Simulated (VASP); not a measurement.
**FeCuNi: equation of state with PBE**

The system is FeCuNi.

```
CELL_PARAMETERS angstrom
2.47292 0.00000 0.00000
-1.23646 2.14161 0.00000
0.00000 0.00000 6.17562
ATOMIC_POSITIONS crystal
Cu 0.33333 0.66667 0.99986
Ni 0.66667 0.33333 0.65777
Fe 0.00000 0.00000 0.34238
```

The cell comes from a database or a generator and needn't be the stable form of this composition.

```
Program                : VASP 6.6.1
Task                   : equation of state
Functional             : PBE
Potentials or basis    : VASP PAW PBE potentials, release 64 (Cu, Ni, Fe)
Cutoff                 : 520 eV
k mesh                 : 12 × 12 × 5
Occupations            : fermi-dirac, width 0.05 eV
Spin                   : collinear spin, ferromagnetic start
Starting moments       : [0.6, 1.0, 3.0] μB
Further INCAR settings : ALGO = Normal; EDIFF = 1e-07; NBANDS = 26
```

```json
{
  "Equilibrium volume": "11.58 Å³/atom (rough: see the caveat)",
  "Bulk modulus at fixed shape and positions": "165 GPa (rough)"
}
```

Energy against volume, from the lowest point:
```
volume (Å³/atom)  energy (meV/atom)
          10.248              96.61
          10.466              65.31
          10.684              40.87
          10.902              22.63
          11.120              10.08
          11.338               2.71
          11.556               0.00
```

All runs of the series together: 14 min on 1 thread of Intel(R) Xeon(R) Platinum 8488C (Sapphire Rapids) (shared host).

Caveat: the minimum lies near or beyond the end of the volumes run; the cell was scaled at fixed shape and fractional positions, which overstates the stiffness of a crystal with free parameters, most of all of layers and chains.
